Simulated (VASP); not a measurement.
# LuCu2Si2 (I4/mmm) in VASP: further runs

Aim: see how the results for LuCu2Si2 move with the level of theory and the settings. Levels: PBE, r2SCAN. Tasks: single point.

Everything below comes from runs of VASP 6.6.1. Logs are shortened: lines on timing, memory, paths and dates and some standing lists are left out, and cuts for length are marked.

## 1. The crystal as given

The structure is tetragonal, space group I4/mmm (No. 139). The conventional cell has a = 3.883 Å, b = 3.883 Å, c = 9.953 Å, α = 90.00°, β = 90.00°, γ = 90.00°. Lu (site symmetry 4/mmm) is surrounded by 8 Si at 2.98 Å and 8 Cu at 3.16 Å. Cu (site symmetry -4m2) has 4 Si at 2.36 Å as nearest neighbours. Si (site symmetry 4mm) is surrounded by 1 Si at 2.31 Å and 4 Cu at 2.36 Å.

The cell comes from a database or a generator and needn't be the stable form of this composition.

## 2. Single point, PBE

INCAR

```
ALGO     = Fast           # electronic algorithm
EDIFF    = 1E-6           # SCF threshold, eV
ENCUT    = 500            # plane-wave cutoff, eV
GGA      = PE             # functional
ISIF     = 2              # what is computed and relaxed
ISMEAR   = 0              # smearing method
LASPH    = True           # aspherical terms in the spheres
LCHARG   = False          # write CHGCAR
LREAL    = False          # projectors in reciprocal space
LWAVE    = False          # write WAVECAR
NBANDS   = 36             # bands
NELM     = 60             # most SCF steps
PREC     = Accurate       # precision mode
SIGMA    = 0.1            # smearing width, eV
```

KPOINTS

```
k-points
0
Gamma
  10 10 10
```

POSCAR

```
LuCu2Si2
1.0
   -1.9416514992      1.9416514992      4.9765254322
    1.9416514992     -1.9416514992      4.9765254322
    1.9416514992      1.9416514992     -4.9765254322
Lu Cu Si
1 2 2
Direct
    0.0000000000      0.0000000000      0.0000000000
    0.2500000000      0.7500000000      0.5000000000
    0.7500000000      0.2500000000      0.5000000000
    0.3840612800      0.3840612800      0.0000000000
    0.6159387200      0.6159387200      0.0000000000
```

Potentials or basis: VASP PAW PBE potentials, release 64 (Lu, Cu, Si).

On the command line:

```
$ cat potpaw_PBE.64/Lu/POTCAR potpaw_PBE.64/Cu/POTCAR potpaw_PBE.64/Si/POTCAR > POTCAR
$ mpirun -np 1 vasp_std > vasp.out
```

OUTCAR:

```text
EDIFF = 1E-6
   ENCUT = 500
   GGA = PE
   ISIF = 2
   ISMEAR = 0
   LASPH = True
   LREAL = False
   NELM = 60
   PREC = Accurate

 ion  position               nearest neighbor table
   1  0.000  0.000  0.000-   5 2.98   5 2.98   4 2.98   4 2.98   5 2.98   5 2.98   4 2.98   4 2.98
                             2 3.16   3 3.16   3 3.16   2 3.16   3 3.16   2 3.16   2 3.16   3 3.16
   2  0.250  0.750  0.500-   4 2.36   5 2.36   4 2.36   5 2.36   3 2.75   3 2.75   3 2.75   3 2.75
                             1 3.16   1 3.16   1 3.16   1 3.16
   3  0.750  0.250  0.500-   4 2.36   5 2.36   4 2.36   5 2.36   2 2.75   2 2.75   2 2.75   2 2.75
                             1 3.16   1 3.16   1 3.16   1 3.16
   4  0.384  0.384  0.000-   5 2.31   3 2.36   2 2.36   2 2.36   3 2.36   1 2.98   1 2.98   1 2.98
                             1 2.98
   5  0.616  0.616  0.000-   4 2.31   3 2.36   2 2.36   2 2.36   3 2.36   1 2.98   1 2.98   1 2.98
                             1 2.98

  LATTYP: Found a body centered tetragonal cell.
 ALAT       =     3.8833029984
 C/A-ratio  =     2.5630374113

  Lattice vectors:

 A1 = (  -1.9416514992,   1.9416514992,   4.9765254322)
 A2 = (   1.9416514992,  -1.9416514992,   4.9765254322)
 A3 = (   1.9416514992,   1.9416514992,  -4.9765254322)

Analysis of symmetry for initial positions (statically):
=====================================================================
 Subroutine PRICEL returns:
 Original cell was already a primitive cell.

 Routine SETGRP: Setting up the symmetry group for a
 body centered tetragonal supercell.

 Subroutine GETGRP returns: Found 16 space group operations
 (whereof 16 operations were pure point group operations)
 out of a pool of 16 trial point group operations.

The static configuration has the point symmetry D_4h.

Analysis of symmetry for dynamics (positions and initial velocities):
=====================================================================
 Subroutine PRICEL returns:
 Original cell was already a primitive cell.

 Routine SETGRP: Setting up the symmetry group for a
 body centered tetragonal supercell.

 Subroutine GETGRP returns: Found 16 space group operations
 (whereof 16 operations were pure point group operations)
 out of a pool of 16 trial point group operations.

The dynamic configuration has the point symmetry D_4h.

 Subroutine INISYM returns: Found 16 space group operations
 (whereof 16 operations are pure point group operations),
 and found     1 'primitive' translations

----------------------------------------------------------------------------------------

                                     Primitive cell

  volume of cell :      75.0462

  direct lattice vectors                    reciprocal lattice vectors
    -1.941651499  1.941651499  4.976525432     0.000000000  0.257512741  0.100471706
     1.941651499 -1.941651499  4.976525432     0.257512741  0.000000000  0.100471706
     1.941651499  1.941651499 -4.976525432     0.257512741  0.257512741  0.000000000

  length of vectors
     5.683821467  5.683821467  5.683821467     0.276418841  0.276418841  0.364178011

  position of ions in fractional coordinates (direct lattice)
     0.000000000  0.000000000  0.000000000
     0.250000000  0.750000000  0.500000000
     0.750000000  0.250000000  0.500000000
     0.384061280  0.384061280  0.000000000
     0.615938720  0.615938720  0.000000000

  ion indices of the primitive-cell ions
   primitive index   ion index
                 1           1
                 2           2
                 3           3
                 4           4
                 5           5

----------------------------------------------------------------------------------------

 KPOINTS: k-points

Automatic generation of k-mesh.
 Grid dimensions read from file:
 generate k-points for:   10   10   10

 Generating k-lattice:

  Cartesian coordinates                     Fractional coordinates (reciprocal lattice)
     0.000000000  0.025751274  0.010047171     0.100000000  0.000000000  0.000000000
     0.025751274  0.000000000  0.010047171     0.000000000  0.100000000  0.000000000
     0.025751274  0.025751274  0.000000000     0.000000000  0.000000000  0.100000000

  Length of vectors
     0.027641884  0.027641884  0.036417801

  Shift w.r.t. Gamma in fractional coordinates (k-lattice)
     0.000000000  0.000000000  0.000000000

 Subroutine IBZKPT returns following result:
 ===========================================

 Found    102 irreducible k-points:

 Following reciprocal coordinates:
            Coordinates               Weight
  0.000000  0.000000  0.000000      1.000000
  0.100000  0.000000 -0.000000      8.000000
  0.200000  0.000000 -0.000000      8.000000
  0.300000 -0.000000  0.000000      8.000000
  0.400000  0.000000  0.000000      8.000000
  0.500000  0.000000 -0.000000      4.000000
[... 16 lines left out ...]
  0.300000  0.300000  0.000000      8.000000
  0.400000  0.300000  0.000000     16.000000
 [... further k-points ...]
   k-points           NKPTS =    102   k-points in BZ     NKDIM =    102   number of bands    NBANDS=     36
   number of dos      NEDOS =    301   number of ions     NIONS =      5
   total plane-waves  NPLWV =  74088
   dimension x,y,z NGX =    42 NGY =   42 NGZ =   42
   dimension x,y,z NGXF=    84 NGYF=   84 NGZF=   84
   ions per type =               1   2   2
   NGX,Y,Z   is equivalent  to a cutoff of  12.28, 12.28, 12.28 a.u.
   NGXF,Y,Z  is equivalent  to a cutoff of  24.57, 24.57, 24.57 a.u.
 SYSTEM =  unknown system
   PREC   = accura    normal or accurate (medium, high low for compatibility)
   ISTART =      0    job   : 0-new  1-cont  2-samecut
   ICHARG =      2    charge: 1-file 2-atom 10-const
   ISPIN  =      1    spin polarized calculation?
   LNONCOLLINEAR =      F non collinear calculations
   LSORBIT =      F    spin-orbit coupling
   LASPH  =      T    aspherical Exc in radial PAW
   ENCUT  =  500.0 eV  36.75 Ry    6.06 a.u.  10.36 10.36 10.36*2*pi/ulx,y,z
   NELM   =     60;   NELMIN=  2; NELMDL= -5     # of ELM steps
   EDIFF  = 0.1E-05   stopping-criterion for ELM
   LREAL  =      F    real-space projection
   EDIFFG = 0.1E-04   stopping-criterion for IOM
   NSW    =      0    number of steps for IOM
   IBRION =     -1    ionic relax: 0-MD 1-quasi-New 2-CG
   NFREE  =      0    steps in history (QN), initial steepest desc. (CG)
   ISIF   =      2    stress and relaxation
   ISYM   =      2    0-nonsym 1-usesym 2-fastsym
   POTIM  = 0.5000    time-step for ionic-motion
   TEBEG  =    0.0;   TEEND  =   0.0 temperature during run
   PSTRESS=    0.0 pullay stress
   NELECT =      55.0000    total number of electrons
   NUPDOWN=      -1.0000    fix difference up-down
   EMIN   =  10.00;   EMAX   =-10.00  energy-range for DOS
   EFERMI =   0.00;   METHOD = LEGACY
   ISMEAR =     0;   SIGMA  =   0.10  broadening in eV -4-tet -1-fermi 0-gaus
   EFERMI_NEDOS =   21; number of points for ismear=-14 and -15
   IALGO  =     68    algorithm
   IMIX   =      4    mixing-type and parameters
     AMIX     =   0.40;   BMIX     =  1.00
     AMIX_MAG =   1.60;   BMIX_MAG =  1.00
  volume/ion in A,a.u.               =      15.01       101.29
  Fermi-wavevector in a.u.,A,eV,Ry     =   1.475999  2.789234 29.641295  2.178574
  Thomas-Fermi vector in A             =   2.590580
   LORBIT       =      0    0 simple, 1 ext, 2 COOP (PROOUT), +10 PAW based schemes
   GGA     = PE    functional components
   LHFCALC =     F    Hartree Fock is set to
   AEXX    =    0.0000 exact exchange contribution
   IVDW    =     0    specifies the selected vdW correction
   LEPSILON=     F    determine dielectric tensor
   LRPA    =     F    only Hartree local field effects (RPA)
 non-spin polarized calculation
 RMM-DIIS sequential band-by-band and
 Gauss-broadening in eV      SIGMA  =   0.10
  energy-cutoff  :      500.00
  volume of cell :       75.05
 maximum number of plane-waves:      1918
 NGX is ok and might be reduce to    42
   NGX = 21   NGY = 21   NGZ = 21

 number of electron      54.9999985 magnetization

 Free energy of the ion-electron system (eV)
  ---------------------------------------------------
  ext. energy  EPLUGINS =         0.00000000
  ---------------------------------------------------
  free energy    TOTEN  =       -25.46023839 eV

  energy without entropy =      -25.45549798  energy(sigma->0) =      -25.45786818

 E-fermi :   7.3931     XC(G=0): -11.8540

 val. band max:        7.3866130633   @ k =  -0.3000   0.5000   0.3000
 cond. band min:       7.4209309925   @ k =   0.5000   0.0000  -0.0000
 fundamental gap:      0.0343179292
 Fermi energy:         7.3931106033

 k-point     1 :       0.0000    0.0000    0.0000
  band No.  band energies     occupation
      1     -48.7695      2.00000
      2     -19.4921      2.00000
      3     -19.4198      2.00000
      4     -19.4198      2.00000
      5      -4.3507      2.00000
      6       0.1100      2.00000
[... 28 lines left out ...]
     35      12.8991      0.00000
     36      12.8996      0.00000

 k-point     2 :       0.1000    0.0000   -0.0000
  band No.  band energies     occupation
      1     -48.7693      2.00000
      2     -19.4913      2.00000
      3     -19.4297      2.00000
      4     -19.4187      2.00000
      5      -4.2364      2.00000
      6      -0.0311      2.00000
[... 28 lines left out ...]
     35      12.7902      0.00000
     36      13.3314      0.00000

 k-point     3 :       0.2000    0.0000   -0.0000
  band No.  band energies     occupation
      1     -48.7688      2.00000
      2     -19.4889      2.00000
      3     -19.4555      2.00000
      4     -19.4160      2.00000
      5      -3.9051      2.00000
      6      -0.2781      2.00000
[... 28 lines left out ...]
     35      12.4436      0.00000
     36      14.5231      0.00000

 k-point     4 :       0.3000   -0.0000    0.0000
  band No.  band energies     occupation
      1     -48.7682      2.00000
      2     -19.4875      2.00000
      3     -19.4856      2.00000
      4     -19.4128      2.00000
      5      -3.3970      2.00000
      6      -0.5587      2.00000
[... 28 lines left out ...]
     35      13.1965      0.00000
     36      14.0289      0.00000

 k-point     5 :       0.4000    0.0000    0.0000
  band No.  band energies     occupation
      1     -48.7677      2.00000
      2     -19.5125      2.00000
      3     -19.4837      2.00000
      4     -19.4101      2.00000
      5      -2.8119      2.00000
      6      -0.9061      2.00000
[... 655 lines left out ...]
 k-point    22 :      -0.2000    0.2000    0.0000
  band No.  band energies     occupation
      1     -48.7681      2.00000
      2     -19.4850      2.00000
      3     -19.4531      2.00000
      4     -19.4486      2.00000
      5      -3.6169      2.00000
      6       0.0654      2.00000
[... 28 lines left out ...]
     35      12.9686      0.00000
     36      13.5446      0.00000

 k-point    23 :       0.3000    0.3000    0.0000
  band No.  band energies     occupation
      1     -48.7669      2.00000
      2     -19.4803      2.00000
      3     -19.4782      2.00000
      4     -19.4748      2.00000
      5      -2.5655      2.00000
      6      -0.8672      2.00000
[... 28 lines left out ...]
     35      13.1469      0.00000
     36      14.6433      0.00000

 k-point    24 :       0.4000    0.3000    0.0000
  band No.  band energies     occupation
      1     -48.7664      2.00000
      2     -19.5009      2.00000
      3     -19.4772      2.00000
      4     -19.4727      2.00000
      5      -2.2932      2.00000
      6      -0.7421      2.00000
[... 28 lines left out ...]
     35      13.3197      0.00000
     36      14.2537      0.00000

 [... further k-points ...]

------------------------ aborting loop because EDIFF is reached ----------------------------------------

  FORCE on cell =-STRESS in cart. coord.  units (eV):
  Direction    XX          YY          ZZ          XY          YZ          ZX
  --------------------------------------------------------------------------------------
  -------------------------------------------------------------------------------------
  Total        1.5839469      1.5839469      1.5431782      0.0000000      0.0000000     -0.0000000
  in kB       33.8160136     33.8160136     32.9456355      0.0000000      0.0000000     -0.0000000
  external PRESSURE =      33.5258876 kB  Pullay stress =       0.0000000 kB

 VOLUME and BASIS-vectors are now :
 -----------------------------------------------------------------------------
  energy-cutoff  :      500.00
  volume of cell :       75.05
      direct lattice vectors                 reciprocal lattice vectors
    -1.941651499  1.941651499  4.976525432     0.000000000  0.257512741  0.100471706
     1.941651499 -1.941651499  4.976525432     0.257512741  0.000000000  0.100471706
     1.941651499  1.941651499 -4.976525432     0.257512741  0.257512741  0.000000000

 POSITION                                       TOTAL-FORCE (eV/Angst)
 -----------------------------------------------------------------------------------
      0.00000      0.00000      0.00000         0.000000      0.000000     -0.000000
      1.94165     -0.00000      2.48826         0.000000      0.000000     -0.000000
     -0.00000      1.94165      2.48826         0.000000      0.000000     -0.000000
      0.00000      0.00000      3.82258         0.000000      0.000000      0.097476
      0.00000      0.00000      6.13047        -0.000000     -0.000000     -0.097476
 -----------------------------------------------------------------------------------
    total drift:                               -0.000000     -0.000000      0.000000

  FREE ENERGIE OF THE ION-ELECTRON SYSTEM (eV)
  ---------------------------------------------------
  free  energy   TOTEN  =       -25.4602383908 eV

  energy  without entropy=      -25.4554979755  energy(sigma->0) =      -25.45786818
```

It took 23 min on 1 thread of Intel Xeon Platinum 8488C (Sapphire Rapids), shared host; peak memory 0.45 GiB.

What came out:

```yaml
Free_energy: -25.4602 eV
Pressure: 3.4 GPa
Largest_force: 0.097 eV/Å
Band_gap_on_the_k_mesh: none (metal or under the smearing width)
```

Forces in eV/Å, atoms in the order of the input:
```
Lu   0.000  0.000  0.000
Cu   0.000  0.000  0.000
Cu   0.000  0.000  0.000
Si   0.000  0.000  0.097
Si   0.000  0.000 -0.097
```

Levels at points of the mesh, in eV from the Fermi level:
```tsv
k point	band 25	band 26	band 27	band 28	band 29	band 30
(0.00, 0.00, 0.00)	-1.77	-1.77	-0.89	0.65	0.65	2.81
(0.50, 0.00, 0.00)	-3.07	-1.37	0.03	0.26	1.77	2.19
(0.50, 0.50, 0.00)	-3.04	-2.35	-2.32	-2.20	2.14	2.30
(0.50, 0.50, 0.50)	-1.78	-1.15	-0.55	1.92	1.92	2.13
```

The run has no spin-orbit coupling, so splittings on Lu are missing.

## 3. Single point, PBE

run.py

```python
from ase.calculators.vasp import Vasp
from ase.dft.bandgap import bandgap
from ase.io import read

atoms = read('POSCAR')
calc = Vasp(
    directory='calc',
    xc='pbe',
    pp='PBE',
    setups='minimal',
    prec='Accurate',
    encut=500,
    ediff=1e-06,
    ismear=0,
    sigma=0.1,
    lreal=False,
    lasph=True,
    nelm=80,
    algo='Normal',
    isif=2,
    lwave=False,
    lcharg=True,
    lelf=True,
    lvhar=True,
    kpts=[10, 10, 10],
    gamma=True,
    nbands=36,
)
atoms.calc = calc

print('energy (eV):', atoms.get_potential_energy())
print('free energy (eV):', atoms.get_potential_energy(force_consistent=True))
print('forces (eV/A):')
print(atoms.get_forces())
print('stress (eV/A^3, Voigt):', atoms.get_stress())
print('Fermi level (eV):', calc.get_fermi_level())
gap, top, bottom = bandgap(calc)
print('band gap (eV):', gap, 'from (spin, k, band)', top, 'to', bottom)
```

POSCAR is that of step 2.

Potentials or basis: VASP PAW PBE potentials, release 64 (Lu, Cu, Si).

On the command line:

```
$ python run.py
```

Run time: 8.6 min. Hardware: 1 thread of Intel Xeon Platinum 8488C (Sapphire Rapids), shared host; peak memory 0.44 GiB.

The run converged. Its results:

| Quantity | Value |
| --- | --- |
| Free energy | -25.4602 eV |
| Pressure | 3.3 GPa |
| Largest force | 0.098 eV/Å |
| Band gap on the k mesh | none (metal or under the smearing width) |

Forces in eV/Å, atoms in the order of the input:
```
Lu   0.000  0.000  0.000
Cu   0.000  0.000  0.000
Cu   0.000  0.000  0.000
Si   0.000  0.000  0.098
Si   0.000  0.000 -0.098
```

Stress tensor (GPa, compression positive):
```
3.31 0.00 0.00
0.00 3.31 0.00
0.00 0.00 3.23
```

Levels at points of the mesh, in eV from the Fermi level:
```tsv
k point	band 24	band 25	band 26	band 27	band 28	band 29	band 30	band 31
(0.00, 0.00, 0.00)	-2.82	-1.77	-1.77	-0.89	0.65	0.65	2.81	2.84
(0.50, 0.00, 0.00)	-3.57	-3.07	-1.37	0.03	0.26	1.77	2.19	3.17
(0.50, 0.50, 0.00)	-3.48	-3.04	-2.35	-2.32	-2.20	2.14	2.29	2.65
(0.50, 0.50, 0.50)	-1.78	-1.78	-1.15	-0.55	1.92	1.92	2.13	2.77
```

## 4. Single point, r2SCAN (volume scaled by 1.25)

Edit run.py of step 3 so:

```diff
@@ -4,12 +4,12 @@
 
-atoms = read('POSCAR')
+atoms = read('LuCu2Si2.xyz')
 calc = Vasp(
     directory='calc',
-    xc='pbe',
+    xc='r2scan',
     pp='PBE',
-    setups='minimal',
+    setups='recommended',
     prec='Accurate',
-    encut=500,
+    encut=520,
     ediff=1e-06,
-    ismear=0,
+    ismear=1,
     sigma=0.1,
@@ -17,3 +17,3 @@
     lasph=True,
-    nelm=80,
+    nelm=60,
     algo='Normal',
@@ -21,8 +21,7 @@
     lwave=False,
-    lcharg=True,
-    lelf=True,
-    lvhar=True,
+    lcharg=False,
+    lmixtau=True,
     kpts=[10, 10, 10],
     gamma=True,
-    nbands=36,
+    nbands=28,
 )
```

LuCu2Si2.xyz

```xyz
5
Lattice="-2.0915806729 2.0915806729 5.3607995135 2.0915806729 -2.0915806729 5.3607995135 2.0915806729 2.0915806729 -5.3607995135" Properties=species:S:1:pos:R:3 pbc="T T T"
Lu     0.0000000000      0.0000000000      0.0000000000
Cu     2.0915806729      0.0000000000      2.6803997568
Cu     0.0000000000      2.0915806729      2.6803997568
Si     0.0000000000      0.0000000000      4.1177510460
Si     0.0000000000      0.0000000000      6.6038479810
```

Potentials or basis: VASP PAW PBE potentials, release 64 (Lu_3, Cu, Si), 4f in core.

On the command line:

```
$ python run.py
```

It took 37 min on 1 thread of Intel Xeon Platinum 8488C (Sapphire Rapids), shared host; peak memory 0.54 GiB.

Results (log left out):

```
Free energy            : -78.9539 eV
Pressure               : -17.5 GPa
Largest force          : 0.011 eV/Å
Band gap on the k mesh : none (metal or under the smearing width)
```

Forces in eV/Å, atoms in the order of the input:
```
Lu   0.000  0.000  0.000
Cu   0.000  0.000  0.000
Cu   0.000  0.000  0.000
Si   0.000  0.000 -0.011
Si   0.000  0.000  0.011
```

Stress tensor (GPa, compression positive):
```
-17.09   0.00   0.00
  0.00 -17.09   0.00
  0.00   0.00 -18.42
```

Levels at points of the mesh, in eV from the Fermi level:
```csv
k point,band 16,band 17,band 18,band 19,band 20,band 21,band 22,band 23
"(0.00, 0.00, 0.00)",-2.51,-1.44,-1.44,-0.31,0.24,0.24,2.31,2.39
"(0.50, 0.00, 0.00)",-3.12,-2.67,-1.23,-0.20,0.39,1.39,2.08,2.50
"(0.50, 0.50, 0.00)",-2.98,-2.81,-2.21,-2.05,-1.96,1.58,1.62,2.40
"(0.50, 0.50, 0.50)",-1.74,-1.74,-0.94,-0.26,1.39,1.53,1.53,1.98
```

Caveat: the PAW data sets were made with another functional, which shifts forces and pressure a little. Spin-orbit coupling is left out, which matters for the levels of Lu.
